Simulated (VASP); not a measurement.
# SbAs (R-3m) in VASP: single point with PBEsol

Aim: the single point of SbAs with PBEsol.

Program: VASP 6.6.1. These are calculated values, not measurements. Logs are shortened: lines on timing, memory, paths and dates and some standing lists are left out, and cuts for length are marked.

**1. The cell of the first run**

The structure is trigonal, space group R-3m (No. 166). The conventional cell has a = 4.026 Å, b = 4.026 Å, c = 10.837 Å, α = 90.00°, β = 90.00°, γ = 120.00°. Within 4.1 Å of Sb (site symmetry -3m) lie 6 As at 2.94 Å and 6 Sb at 4.03 Å. Within 4.1 Å of As (site symmetry -3m) lie 6 Sb at 2.94 Å and 6 As at 4.03 Å.

**2. Single point, PBEsol, non-collinear spin, zero start, spin-orbit coupling**

Contents of INCAR:

```
SYSTEM = SbAs
  ALGO = Normal
  EDIFF = 1E-6
  ENCUT = 500
  GGA = PS
  GGA_COMPAT = .FALSE.
  ISIF = 2
  ISMEAR = -1
  LASPH = .TRUE.
  LCHARG = .FALSE.
  LORBIT = 11
  LORBMOM = .TRUE.
  LREAL = .FALSE.
  LSORBIT = .TRUE.
  LWAVE = .FALSE.
  MAGMOM = 0 0 0 0 0 0
  NBANDS = 22
  NELM = 200
  PREC = Accurate
  SIGMA = 0.01
```

Contents of KPOINTS:

```
k-points
0
G
  6 6 6
  0 0 0
```

Contents of POSCAR:

```
SbAs
1.0
    4.2954050000      0.0000000000      0.0000000000
    2.4091274673      3.5562071031      0.0000000000
    2.4091274673      1.2778454357      3.3186925141
Sb As
1 1
Direct
    0.5000000000      0.5000000000      0.5000000000
    0.0000000000      0.0000000000      0.0000000000
```

Potentials or basis: VASP PAW PBE potentials, release 64 (Sb, As).

Run with:

```console
$ cat potpaw_PBE.64/Sb/POTCAR potpaw_PBE.64/As/POTCAR > POTCAR
$ mpirun -np 1 vasp_ncl > vasp.out
```

OUTCAR:

```text
SYSTEM = SbAs
   EDIFF = 1E-6
   ENCUT = 500
   GGA = PS
   ISIF = 2
   ISMEAR = -1
   LASPH = .TRUE.
   LORBIT = 11
   LREAL = .FALSE.
   LSORBIT = .TRUE.
   NELM = 200
   PREC = Accurate

 ion  position               nearest neighbor table
   1  0.500  0.500  0.500-   2 2.94   2 2.94   2 2.94   2 2.94   2 2.94   2 2.94
   2  0.000  0.000  0.000-   1 2.94   1 2.94   1 2.94   1 2.94   1 2.94   1 2.94

  LATTYP: Found a trigonal (rhomboedric) cell.
 ALAT       =     4.2954050000
 COS(alpha) =     0.5608615410

  Lattice vectors:

 A1 = (   4.2954050000,   0.0000000000,   0.0000000000)
 A2 = (   2.4091274673,   3.5562071031,   0.0000000000)
 A3 = (   2.4091274673,   1.2778454357,   3.3186925141)

Analysis of symmetry for initial positions (statically):
=====================================================================
 Subroutine PRICEL returns:
 Original cell was already a primitive cell.

 Routine SETGRP: Setting up the symmetry group for a
 trigonal (rhombohedral) supercell.

 Subroutine GETGRP returns: Found 12 space group operations
 (whereof 12 operations were pure point group operations)
 out of a pool of 12 trial point group operations.

The static configuration has the point symmetry D_3d.

Analysis of symmetry for dynamics (positions and initial velocities):
=====================================================================
 Subroutine PRICEL returns:
 Original cell was already a primitive cell.

 Routine SETGRP: Setting up the symmetry group for a
 trigonal (rhombohedral) supercell.

 Subroutine GETGRP returns: Found 12 space group operations
 (whereof 12 operations were pure point group operations)
 out of a pool of 12 trial point group operations.

The dynamic configuration has the point symmetry D_3d.

Analysis of structural, dynamic, and magnetic symmetry:
=====================================================================
 Subroutine PRICEL returns:
 Original cell was already a primitive cell.

 Routine SETGRP: Setting up the symmetry group for a
 trigonal (rhombohedral) supercell.

 Subroutine GETGRP returns: Found 12 space group operations
 (whereof 12 operations were pure point group operations)
 out of a pool of 12 trial point group operations.

The overall configuration has the point symmetry D_3d.

 Subroutine INISYM returns: Found 12 space group operations
 (whereof 12 operations are pure point group operations),
 and found     1 'primitive' translations

----------------------------------------------------------------------------------------

                                     Primitive cell

  volume of cell :      50.6942

  direct lattice vectors                    reciprocal lattice vectors
     4.295405000  0.000000000  0.000000000     0.232806918 -0.157713408 -0.108274021
     2.409127467  3.556207103  0.000000000     0.000000000  0.281198471 -0.108274021
     2.409127467  1.277845436  3.318692514     0.000000000  0.000000000  0.301323487

  length of vectors
     4.295405000  4.295405000  4.295405000     0.301323487  0.301323487  0.301323487

  position of ions in fractional coordinates (direct lattice)
     0.500000000  0.500000000  0.500000000
     0.000000000  0.000000000  0.000000000

  ion indices of the primitive-cell ions
   primitive index   ion index
                 1           1
                 2           2

----------------------------------------------------------------------------------------

 KPOINTS: k-points

Automatic generation of k-mesh.
 Grid dimensions read from file:
 generate k-points for:    6    6    6

 Generating k-lattice:

  Cartesian coordinates                     Fractional coordinates (reciprocal lattice)
     0.038801153 -0.026285568 -0.018045670     0.166666667 -0.000000000 -0.000000000
     0.000000000  0.046866412 -0.018045670     0.000000000  0.166666667  0.000000000
     0.000000000  0.000000000  0.050220581     0.000000000  0.000000000  0.166666667
[... 96 lines left out ...]

 number of electron      10.0000000 magnetization       0.0000000     -0.0000000     -0.0000000

 Free energy of the ion-electron system (eV)
  ---------------------------------------------------
  ext. energy  EPLUGINS =         0.00000000
  ---------------------------------------------------
  free energy    TOTEN  =        -9.61860590 eV

  energy without entropy =       -9.61802512  energy(sigma->0) =       -9.61831551

 E-fermi :   6.3678     XC(G=0): -10.0055

 val. band max:        6.3644765188   @ k =   0.5000   0.0000   0.0000
 cond. band min:       6.3899264794   @ k =  -0.3333   0.1667   0.0000
 fundamental gap:      0.0254499605
 Fermi energy:         6.3678226129

 k-point     1 :       0.0000    0.0000    0.0000
  band No.  band energies     occupation
      1      -7.1207      1.00000
      2      -7.1207      1.00000
      3       1.0771      1.00000
      4       1.0771      1.00000
      5       3.7378      1.00000
      6       3.7378      1.00000
[... 589 lines left out ...]
     21      17.0881      0.00000
     22      17.0881      0.00000

 [... further k-points ...]

------------------------ aborting loop because EDIFF is reached ----------------------------------------

  FORCE on cell =-STRESS in cart. coord.  units (eV):
  Direction    XX          YY          ZZ          XY          YZ          ZX
  --------------------------------------------------------------------------------------
  -------------------------------------------------------------------------------------
  Total       -1.7148552     -1.0739853     -0.9413428     -0.4730065     -0.1722429     -0.3247303
  in kB      -54.1975745    -33.9430400    -29.7509071    -14.9492545     -5.4436943    -10.2630202
  external PRESSURE =     -39.2971739 kB  Pullay stress =       0.0000000 kB

 VOLUME and BASIS-vectors are now :
 -----------------------------------------------------------------------------
  energy-cutoff  :      500.00
  volume of cell :       50.69
      direct lattice vectors                 reciprocal lattice vectors
     4.295405000  0.000000000  0.000000000     0.232806918 -0.157713408 -0.108274021
     2.409127467  3.556207103  0.000000000     0.000000000  0.281198471 -0.108274021
     2.409127467  1.277845436  3.318692514     0.000000000  0.000000000  0.301323487

 POSITION                                       TOTAL-FORCE (eV/Angst)
 -----------------------------------------------------------------------------------
      4.55683      2.41703      1.65935         0.000000      0.000000      0.000000
      0.00000      0.00000      0.00000        -0.000000     -0.000000      0.000000
 -----------------------------------------------------------------------------------
    total drift:                               -0.000000      0.000000      0.000000

  FREE ENERGIE OF THE ION-ELECTRON SYSTEM (eV)
  ---------------------------------------------------
  free  energy   TOTEN  =        -9.6186058957 eV

  energy  without entropy=       -9.6180251208  energy(sigma->0) =       -9.61831551

 orbital moment (x)

 # of ion     p       d       tot
 ----------------------------------------
  1         0.000   0.000   0.000
  2         0.000   0.000   0.000
 ----------------------------------------
            0.000   0.000   0.000

 orbital moment (y)

 # of ion     p       d       tot
 ----------------------------------------
  1        -0.000  -0.000  -0.000
  2        -0.000   0.000  -0.000
 ----------------------------------------
           -0.000  -0.000  -0.000

 orbital moment (z)

 # of ion     p       d       tot
 ----------------------------------------
  1         0.000   0.000   0.000
  2        -0.000   0.000  -0.000
 ----------------------------------------
           -0.000   0.000  -0.000

 Spin-Orbit-Coupling matrix elements

 Ion:    1  E_soc:     -0.1317070
 l=   1
     0.0000000    -0.0219941    -0.0215617
    -0.0219941     0.0000000    -0.0216358
    -0.0215617    -0.0216358     0.0000000
 l=   2
     0.0000000    -0.0000494     0.0000000    -0.0000533    -0.0001646
    -0.0000494     0.0000000    -0.0001115    -0.0000605    -0.0000489
     0.0000000    -0.0001115     0.0000000    -0.0001192     0.0000000
    -0.0000533    -0.0000605    -0.0001192     0.0000000    -0.0000545
    -0.0001646    -0.0000489     0.0000000    -0.0000545     0.0000000
 l=   3
     0.0000000     0.0000000     0.0000000     0.0000000     0.0000000     0.0000000     0.0000000
     0.0000000     0.0000000     0.0000000     0.0000000     0.0000000     0.0000000     0.0000000
     0.0000000     0.0000000     0.0000000     0.0000000     0.0000000     0.0000000     0.0000000
     0.0000000     0.0000000     0.0000000     0.0000000     0.0000000     0.0000000     0.0000000
     0.0000000     0.0000000     0.0000000     0.0000000     0.0000000     0.0000000     0.0000000
     0.0000000     0.0000000     0.0000000     0.0000000     0.0000000     0.0000000     0.0000000
     0.0000000     0.0000000     0.0000000     0.0000000     0.0000000     0.0000000     0.0000000

 Ion:    2  E_soc:     -0.0244584
 l=   1
     0.0000000    -0.0041051    -0.0040794
    -0.0041051     0.0000000    -0.0040838
    -0.0040794    -0.0040838     0.0000000
 l=   2
     0.0000000     0.0000044     0.0000000     0.0000036     0.0000078
     0.0000044     0.0000000     0.0000053     0.0000058     0.0000032
     0.0000000     0.0000053     0.0000000     0.0000060     0.0000000
     0.0000036     0.0000058     0.0000060     0.0000000     0.0000029
     0.0000078     0.0000032     0.0000000     0.0000029     0.0000000
 l=   3
     0.0000000     0.0000000     0.0000000     0.0000000     0.0000000     0.0000000     0.0000000
     0.0000000     0.0000000     0.0000000     0.0000000     0.0000000     0.0000000     0.0000000
     0.0000000     0.0000000     0.0000000     0.0000000     0.0000000     0.0000000     0.0000000
     0.0000000     0.0000000     0.0000000     0.0000000     0.0000000     0.0000000     0.0000000
     0.0000000     0.0000000     0.0000000     0.0000000     0.0000000     0.0000000     0.0000000
     0.0000000     0.0000000     0.0000000     0.0000000     0.0000000     0.0000000     0.0000000
     0.0000000     0.0000000     0.0000000     0.0000000     0.0000000     0.0000000     0.0000000

 total charge

# of ion       s       p       d       tot
------------------------------------------
    1        1.232   1.044   0.044   2.320
    2        1.301   1.340   0.034   2.675
--------------------------------------------------
tot          2.533   2.384   0.078   4.995

 magnetization (x)

# of ion       s       p       d       tot
------------------------------------------
    1        0.000   0.000  -0.000   0.000
    2        0.000   0.000   0.000   0.000
--------------------------------------------------
tot          0.000   0.000   0.000   0.000

 magnetization (y)

# of ion       s       p       d       tot
------------------------------------------
    1       -0.000   0.000   0.000   0.000
    2        0.000   0.000   0.000   0.000
--------------------------------------------------
tot         -0.000   0.000   0.000   0.000

 magnetization (z)

# of ion       s       p       d       tot
------------------------------------------
    1        0.000   0.000   0.000   0.000
    2        0.000   0.000   0.000   0.000
--------------------------------------------------
tot          0.000   0.000   0.000   0.000
```

It took 77 s on 1 thread of Intel Xeon 8481C, shared host; peak memory 0.33 GiB.

What came out:

```yaml
Free_energy: -9.6186 eV
Pressure: -3.9 GPa
Net_moment: 0.00 μB per cell
Valence_electrons_inside_the_program's_atomic_spheres: Sb 2.32; As 2.67
```

Moments on the atoms (μB; x, y, z):
```
Sb  0.00 0.00 0.00
As  0.00 0.00 0.00
```

Caveat: the cell stands under tension; the PAW data sets were made with another functional, which shifts forces and pressure a little.
